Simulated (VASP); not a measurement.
# SnAs (Fm-3m) in VASP: notebook

One crystal, SnAs, is run at these levels: r2SCAN; tasks: relaxation of cell and atoms, single point.

Program: VASP 6.6.1. These are calculated values, not measurements. Logs are shortened: lines on timing, memory, paths and dates and some standing lists are left out, and cuts for length are marked.

## 1. Starting point

It takes space group Fm-3m (No. 225, cubic). Conventional cell: a = 5.681 Å, b = 5.681 Å, c = 5.681 Å, α = 90.00°, β = 90.00°, γ = 90.00°. Sn (site symmetry m-3m) has 6 As at 2.84 Å as nearest neighbours. As (site symmetry m-3m) is surrounded by 6 Sn at 2.84 Å.

## 2. Relaxation of cell and atoms, r2SCAN

Input file POSCAR:

```
SnAs
1.0
    0.0000000000      2.8405000000      2.8405000000
    2.8405000000      0.0000000000      2.8405000000
    2.8405000000      2.8405000000      0.0000000000
Sn As
1 1
Direct
    0.0000000000      0.0000000000      0.0000000000
    0.5000000000      0.5000000000      0.5000000000
```

Input file INCAR.step1:

```
PREC = Accurate
ENCUT = 600
ISMEAR = 0
SIGMA = 0.1
LREAL = False
LASPH = True
NELM = 100
GGA = PE
ALGO = Normal
EDIFF = 1E-4
LWAVE = True
LCHARG = False
```

Input file INCAR.step2:

```
PREC = Accurate
ENCUT = 600
EDIFF = 1E-6
ISMEAR = 0
SIGMA = 0.1
LREAL = False
LASPH = True
NELM = 100
ALGO = Normal
ISIF = 3
LWAVE = False
LCHARG = False
METAGGA = R2SCAN
LMIXTAU = True
IBRION = 2
NSW = 100
EDIFFG = -0.005
ISTART = 1
```

Input file KPOINTS:

```
regular mesh
0
Gamma
  12 12 12
```

Potentials or basis: VASP PAW PBE potentials, release 64 (Sn_d, As).

Launch:

```
$ cat potpaw_PBE.64/Sn_d/POTCAR potpaw_PBE.64/As/POTCAR > POTCAR
$ cp INCAR.step1 INCAR
$ mpirun -np 1 vasp_std > vasp.out
$ cp INCAR.step2 INCAR
$ mpirun -np 1 vasp_std > vasp.out
```

OUTCAR:

```text
PREC = Accurate
   ENCUT = 600
   EDIFF = 1E-6
   ISMEAR = 0
   LREAL = False
   LASPH = True
   NELM = 100
   ISIF = 3
   METAGGA = R2SCAN
   IBRION = 2
   NSW = 100
   EDIFFG = -0.005
   ISTART = 1

 ion  position               nearest neighbor table
   1  0.000  0.000  0.000-   2 2.84   2 2.84   2 2.84   2 2.84   2 2.84   2 2.84
   2  0.500  0.500  0.500-   1 2.84   1 2.84   1 2.84   1 2.84   1 2.84   1 2.84

  LATTYP: Found a face centered cubic cell.
 ALAT       =     5.6810000000

  Lattice vectors:

 A1 = (   0.0000000000,   2.8405000000,   2.8405000000)
 A2 = (   2.8405000000,   0.0000000000,   2.8405000000)
 A3 = (   2.8405000000,   2.8405000000,   0.0000000000)

Analysis of symmetry for initial positions (statically):
=====================================================================
 Subroutine PRICEL returns:
 Original cell was already a primitive cell.

 Routine SETGRP: Setting up the symmetry group for a
 face centered cubic supercell.

 Subroutine GETGRP returns: Found 48 space group operations
 (whereof 48 operations were pure point group operations)
 out of a pool of 48 trial point group operations.

The static configuration has the point symmetry O_h .

Analysis of symmetry for dynamics (positions and initial velocities):
=====================================================================
 Subroutine PRICEL returns:
 Original cell was already a primitive cell.

 Routine SETGRP: Setting up the symmetry group for a
 face centered cubic supercell.

 Subroutine GETGRP returns: Found 48 space group operations
 (whereof 48 operations were pure point group operations)
 out of a pool of 48 trial point group operations.

The dynamic configuration has the point symmetry O_h .

 Subroutine INISYM returns: Found 48 space group operations
 (whereof 48 operations are pure point group operations),
 and found     1 'primitive' translations

----------------------------------------------------------------------------------------

                                     Primitive cell

  volume of cell :      45.8368

  direct lattice vectors                    reciprocal lattice vectors
     0.000000000  2.840500000  2.840500000    -0.176025348  0.176025348  0.176025348
     2.840500000  0.000000000  2.840500000     0.176025348 -0.176025348  0.176025348
     2.840500000  2.840500000  0.000000000     0.176025348  0.176025348 -0.176025348

  length of vectors
     4.017073624  4.017073624  4.017073624     0.304884846  0.304884846  0.304884846

  position of ions in fractional coordinates (direct lattice)
     0.000000000  0.000000000  0.000000000
     0.500000000  0.500000000  0.500000000

  ion indices of the primitive-cell ions
   primitive index   ion index
                 1           1
                 2           2

----------------------------------------------------------------------------------------

 KPOINTS: regular mesh

Automatic generation of k-mesh.
 Grid dimensions read from file:
 generate k-points for:   12   12   12

 Generating k-lattice:

  Cartesian coordinates                     Fractional coordinates (reciprocal lattice)
    -0.014668779  0.014668779  0.014668779     0.083333333  0.000000000  0.000000000
     0.014668779 -0.014668779  0.014668779     0.000000000  0.083333333  0.000000000
     0.014668779  0.014668779 -0.014668779     0.000000000  0.000000000  0.083333333

  Length of vectors
     0.025407070  0.025407070  0.025407070

  Shift w.r.t. Gamma in fractional coordinates (k-lattice)
     0.000000000  0.000000000  0.000000000

 Subroutine IBZKPT returns following result:
 ===========================================

 Found     72 irreducible k-points:

 Following reciprocal coordinates:
            Coordinates               Weight
  0.000000  0.000000  0.000000      1.000000
  0.083333  0.000000  0.000000      8.000000
  0.166667  0.000000  0.000000      8.000000
  0.250000  0.000000  0.000000      8.000000
  0.333333  0.000000  0.000000      8.000000
  0.416667  0.000000  0.000000      8.000000
[... 16 lines left out ...]
  0.500000  0.166667  0.000000     24.000000
 -0.416667  0.166667  0.000000     24.000000
 [... further k-points ...]
   k-points           NKPTS =     72   k-points in BZ     NKDIM =     72   number of bands    NBANDS=     13
   number of dos      NEDOS =    301   number of ions     NIONS =      2
   total plane-waves  NPLWV =  32768
   dimension x,y,z NGX =    32 NGY =   32 NGZ =   32
   dimension x,y,z NGXF=    64 NGYF=   64 NGZF=   64
   ions per type =               1   1
   NGX,Y,Z   is equivalent  to a cutoff of  13.24, 13.24, 13.24 a.u.
   NGXF,Y,Z  is equivalent  to a cutoff of  26.49, 26.49, 26.49 a.u.
 SYSTEM =  unknown system
   PREC   = accura    normal or accurate (medium, high low for compatibility)
   ISTART =      1    job   : 0-new  1-cont  2-samecut
   ICHARG =      0    charge: 1-file 2-atom 10-const
   ISPIN  =      1    spin polarized calculation?
   LNONCOLLINEAR =      F non collinear calculations
   LSORBIT =      F    spin-orbit coupling
   LASPH  =      T    aspherical Exc in radial PAW
   ENCUT  =  600.0 eV  44.10 Ry    6.64 a.u.   8.02  8.02  8.02*2*pi/ulx,y,z
   NELM   =    100;   NELMIN=  2; NELMDL=  0     # of ELM steps
   EDIFF  = 0.1E-05   stopping-criterion for ELM
   LREAL  =      F    real-space projection
   EDIFFG = -.5E-02   stopping-criterion for IOM
   NSW    =    100    number of steps for IOM
   IBRION =      2    ionic relax: 0-MD 1-quasi-New 2-CG
   NFREE  =      1    steps in history (QN), initial steepest desc. (CG)
   ISIF   =      3    stress and relaxation
   ISYM   =      2    0-nonsym 1-usesym 2-fastsym
   POTIM  = 0.5000    time-step for ionic-motion
   TEBEG  =    0.0;   TEEND  =   0.0 temperature during run
   PSTRESS=    0.0 pullay stress
   NELECT =      19.0000    total number of electrons
   NUPDOWN=      -1.0000    fix difference up-down
   EMIN   =  10.00;   EMAX   =-10.00  energy-range for DOS
   EFERMI =   0.00;   METHOD = LEGACY
   ISMEAR =     0;   SIGMA  =   0.10  broadening in eV -4-tet -1-fermi 0-gaus
   EFERMI_NEDOS =   21; number of points for ismear=-14 and -15
   IALGO  =     38    algorithm
   IMIX   =      4    mixing-type and parameters
     AMIX     =   0.40;   BMIX     =  1.00
     AMIX_MAG =   1.60;   BMIX_MAG =  1.00
  volume/ion in A,a.u.               =      22.92       154.66
  Fermi-wavevector in a.u.,A,eV,Ry     =   1.220641  2.306677 20.272193  1.489964
  Thomas-Fermi vector in A             =   2.355851
   LORBIT       =      0    0 simple, 1 ext, 2 COOP (PROOUT), +10 PAW based schemes
   METAGGA = R2SCAN    functional components
   LHFCALC =     F    Hartree Fock is set to
   AEXX    =    0.0000 exact exchange contribution
   IVDW    =     0    specifies the selected vdW correction
   LEPSILON=     F    determine dielectric tensor
   LRPA    =     F    only Hartree local field effects (RPA)
 conjugate gradient relaxation of ions
 non-spin polarized calculation
 Gauss-broadening in eV      SIGMA  =   0.10
  energy-cutoff  :      600.00
  volume of cell :       45.84
 maximum number of plane-waves:      1550
   NGX = 17   NGY = 17   NGZ = 17

--------------------------------------- Ionic step        1  -------------------------------------------

 number of electron      19.0000005 magnetization

 Free energy of the ion-electron system (eV)
  ---------------------------------------------------
  ext. energy  EPLUGINS =         0.00000000
  ---------------------------------------------------
  free energy    TOTEN  =       -39.54990815 eV

  energy without entropy =      -39.54809899  energy(sigma->0) =      -39.54900357

------------------------ aborting loop because EDIFF is reached ----------------------------------------

  FORCE on cell =-STRESS in cart. coord.  units (eV):
  Direction    XX          YY          ZZ          XY          YZ          ZX
  --------------------------------------------------------------------------------------
  -------------------------------------------------------------------------------------
  Total        0.8195062      0.8195062      0.8195062     -0.0000000      0.0000000      0.0000000
  in kB       28.6449755     28.6449755     28.6449755     -0.0000000      0.0000000      0.0000000
  external PRESSURE =      28.6449755 kB  Pullay stress =       0.0000000 kB
[... 57 lines left out ...]
  energy  without entropy=      -39.5567791505  energy(sigma->0) =      -39.55786325

--------------------------------------- Ionic step        3  -------------------------------------------

 number of electron      19.0000004 magnetization

 Free energy of the ion-electron system (eV)
  ---------------------------------------------------
  ext. energy  EPLUGINS =         0.00000000
  ---------------------------------------------------
  free energy    TOTEN  =       -39.56437716 eV

  energy without entropy =      -39.56246056  energy(sigma->0) =      -39.56341886

 E-fermi :   6.8739     XC(G=0): -10.9055

 val. band max:        6.8348254367   @ k =  -0.4167   0.2500   0.0833
 cond. band min:       6.9851226576   @ k =  -0.0833   0.0833   0.0000
 fundamental gap:      0.1502972208
 Fermi energy:         6.8739109183

 k-point     1 :       0.0000    0.0000    0.0000
  band No.  band energies     occupation
      1     -15.4919      2.00000
      2     -15.4919      2.00000
      3     -15.4742      2.00000
      4     -15.4742      2.00000
      5     -15.4742      2.00000
      6      -6.8752      2.00000
      7       4.2567      2.00000
      8       5.5574      2.00000
      9       5.5574      2.00000
     10       5.5574      2.00000
     11      12.5596      0.00000
     12      12.5596      0.00000
     13      12.5596      0.00000
[... 353 lines left out ...]
 k-point    24 :      -0.4167    0.1667    0.0000
  band No.  band energies     occupation
      1     -15.5126      2.00000
      2     -15.5018      2.00000
      3     -15.4674      2.00000
      4     -15.4563      2.00000
      5     -15.4522      2.00000
      6      -4.5722      2.00000
      7      -1.5818      2.00000
      8       3.6758      2.00000
      9       5.2951      2.00000
     10       6.7288      1.95991
     11       9.4225      0.00000
     12       9.9120      0.00000
     13      12.3563      0.00000

 [... further k-points ...]

------------------------ aborting loop because EDIFF is reached ----------------------------------------

  FORCE on cell =-STRESS in cart. coord.  units (eV):
  Direction    XX          YY          ZZ          XY          YZ          ZX
  --------------------------------------------------------------------------------------
  -------------------------------------------------------------------------------------
  Total        0.0015738      0.0015738      0.0015738     -0.0000000     -0.0000000      0.0000000
  in kB        0.0530641      0.0530641      0.0530641     -0.0000000     -0.0000000      0.0000000
  external PRESSURE =       0.0530641 kB  Pullay stress =       0.0000000 kB
[... 17 lines left out ...]
  FREE ENERGIE OF THE ION-ELECTRON SYSTEM (eV)
  ---------------------------------------------------
  free  energy   TOTEN  =       -39.5643771588 eV

  energy  without entropy=      -39.5624605574  energy(sigma->0) =      -39.56341886

 reached required accuracy - stopping structural energy minimisation
```

Run time: 6.4 min. Hardware: 1 thread of AMD EPYC 7R43 (Zen 3), shared host; peak memory 0.21 GiB.

Results:

```
Free energy                            : -39.5644 eV
Relaxed volume                         : 23.76 Å³/atom
Relaxed cell                           : a = 4.066 Å, b = 4.066 Å, c = 4.066 Å, α = 60.00°, β = 60.00°, γ = 60.00°
Space group after relaxing (to 0.05 Å) : Fm-3m (No. 225)
Energy gained by relaxing              : 7.2 meV/atom
Ionic steps                            : 3
Pressure after relaxing                : 0.0 GPa
Band gap on the k mesh                 : none (metal or under the smearing width)
```

The path:
| step | energy change (eV) | largest force (eV/Å) | pressure (GPa) | volume (Å³) |
| --- | --- | --- | --- | --- |
| 1 | 0.0000 | 0.0000 | 2.86 | 45.84 |
| 2 | -0.0090 | 0.0000 | -1.56 | 48.61 |
| 3 | -0.0145 | 0.0000 | 0.01 | 47.52 |

Final structure:
```yaml
crystal:
  lattice:
    - [0.00000, 2.87481, 2.87481]
    - [2.87481, 0.00000, 2.87481]
    - [2.87481, 2.87481, 0.00000]
  atoms:
    - { symbol: Sn, position: [0.00000, 0.00000, 0.00000] }
    - { symbol: As, position: [0.50000, 0.50000, 0.50000] }
```

Caveat: the PAW data sets were made with another functional, which shifts forces and pressure a little. Zero-point motion and thermal expansion aren't in these numbers.

## 3. Single point, r2SCAN

POSCAR is that of step 2.

Input file INCAR.step1:

```
SYSTEM = SnAs
  PREC = Accurate
  ENCUT = 520
  ISMEAR = 0
  SIGMA = 0.1
  LREAL = .FALSE.
  LASPH = .TRUE.
  NELM = 100
  NBANDS = 16
  GGA = PE
  ALGO = Normal
  EDIFF = 1E-4
  LWAVE = .TRUE.
  LCHARG = .FALSE.
```

Input file INCAR.step2:

```
SYSTEM = SnAs
  PREC = Accurate
  ENCUT = 520
  EDIFF = 1E-6
  ISMEAR = 0
  SIGMA = 0.1
  LREAL = .FALSE.
  LASPH = .TRUE.
  NELM = 100
  ALGO = Normal
  ISIF = 2
  LWAVE = .FALSE.
  LCHARG = .FALSE.
  METAGGA = R2SCAN
  LMIXTAU = .TRUE.
  NBANDS = 16
  ISTART = 1
```

Input file KPOINTS:

```
Automatic mesh
0
G
  6 6 6
  0 0 0
```

Potentials or basis: VASP PAW PBE potentials, release 64 (Sn_d, As).

Launch:

```
$ cat potpaw_PBE.64/Sn_d/POTCAR potpaw_PBE.64/As/POTCAR > POTCAR
$ cp INCAR.step1 INCAR
$ mpirun -np 1 vasp_std > vasp.out
$ cp INCAR.step2 INCAR
$ mpirun -np 1 vasp_std > vasp.out
```

Wall time 55 s (1 thread of AMD EPYC 7R43 (Zen 3), shared host); peak memory 0.14 GiB.

Results (log left out):

* Free energy: -39.4998 eV
* Pressure: 2.6 GPa
* Band gap on the k mesh: none (metal or under the smearing width)

Levels at points of the mesh, in eV from the Fermi level:
```tsv
k point	band 7	band 8	band 9	band 10	band 11	band 12
(0.00, 0.00, 0.00)	-1.97	-1.01	-1.01	-1.01	6.23	6.23
(0.50, 0.00, 0.00)	-8.64	-0.49	-0.49	1.52	1.76	1.76
(0.50, 0.50, 0.00)	-5.95	-5.31	-3.33	-3.33	3.32	8.48
```

Caveat: the PAW data sets were made with another functional, which shifts forces and pressure a little.
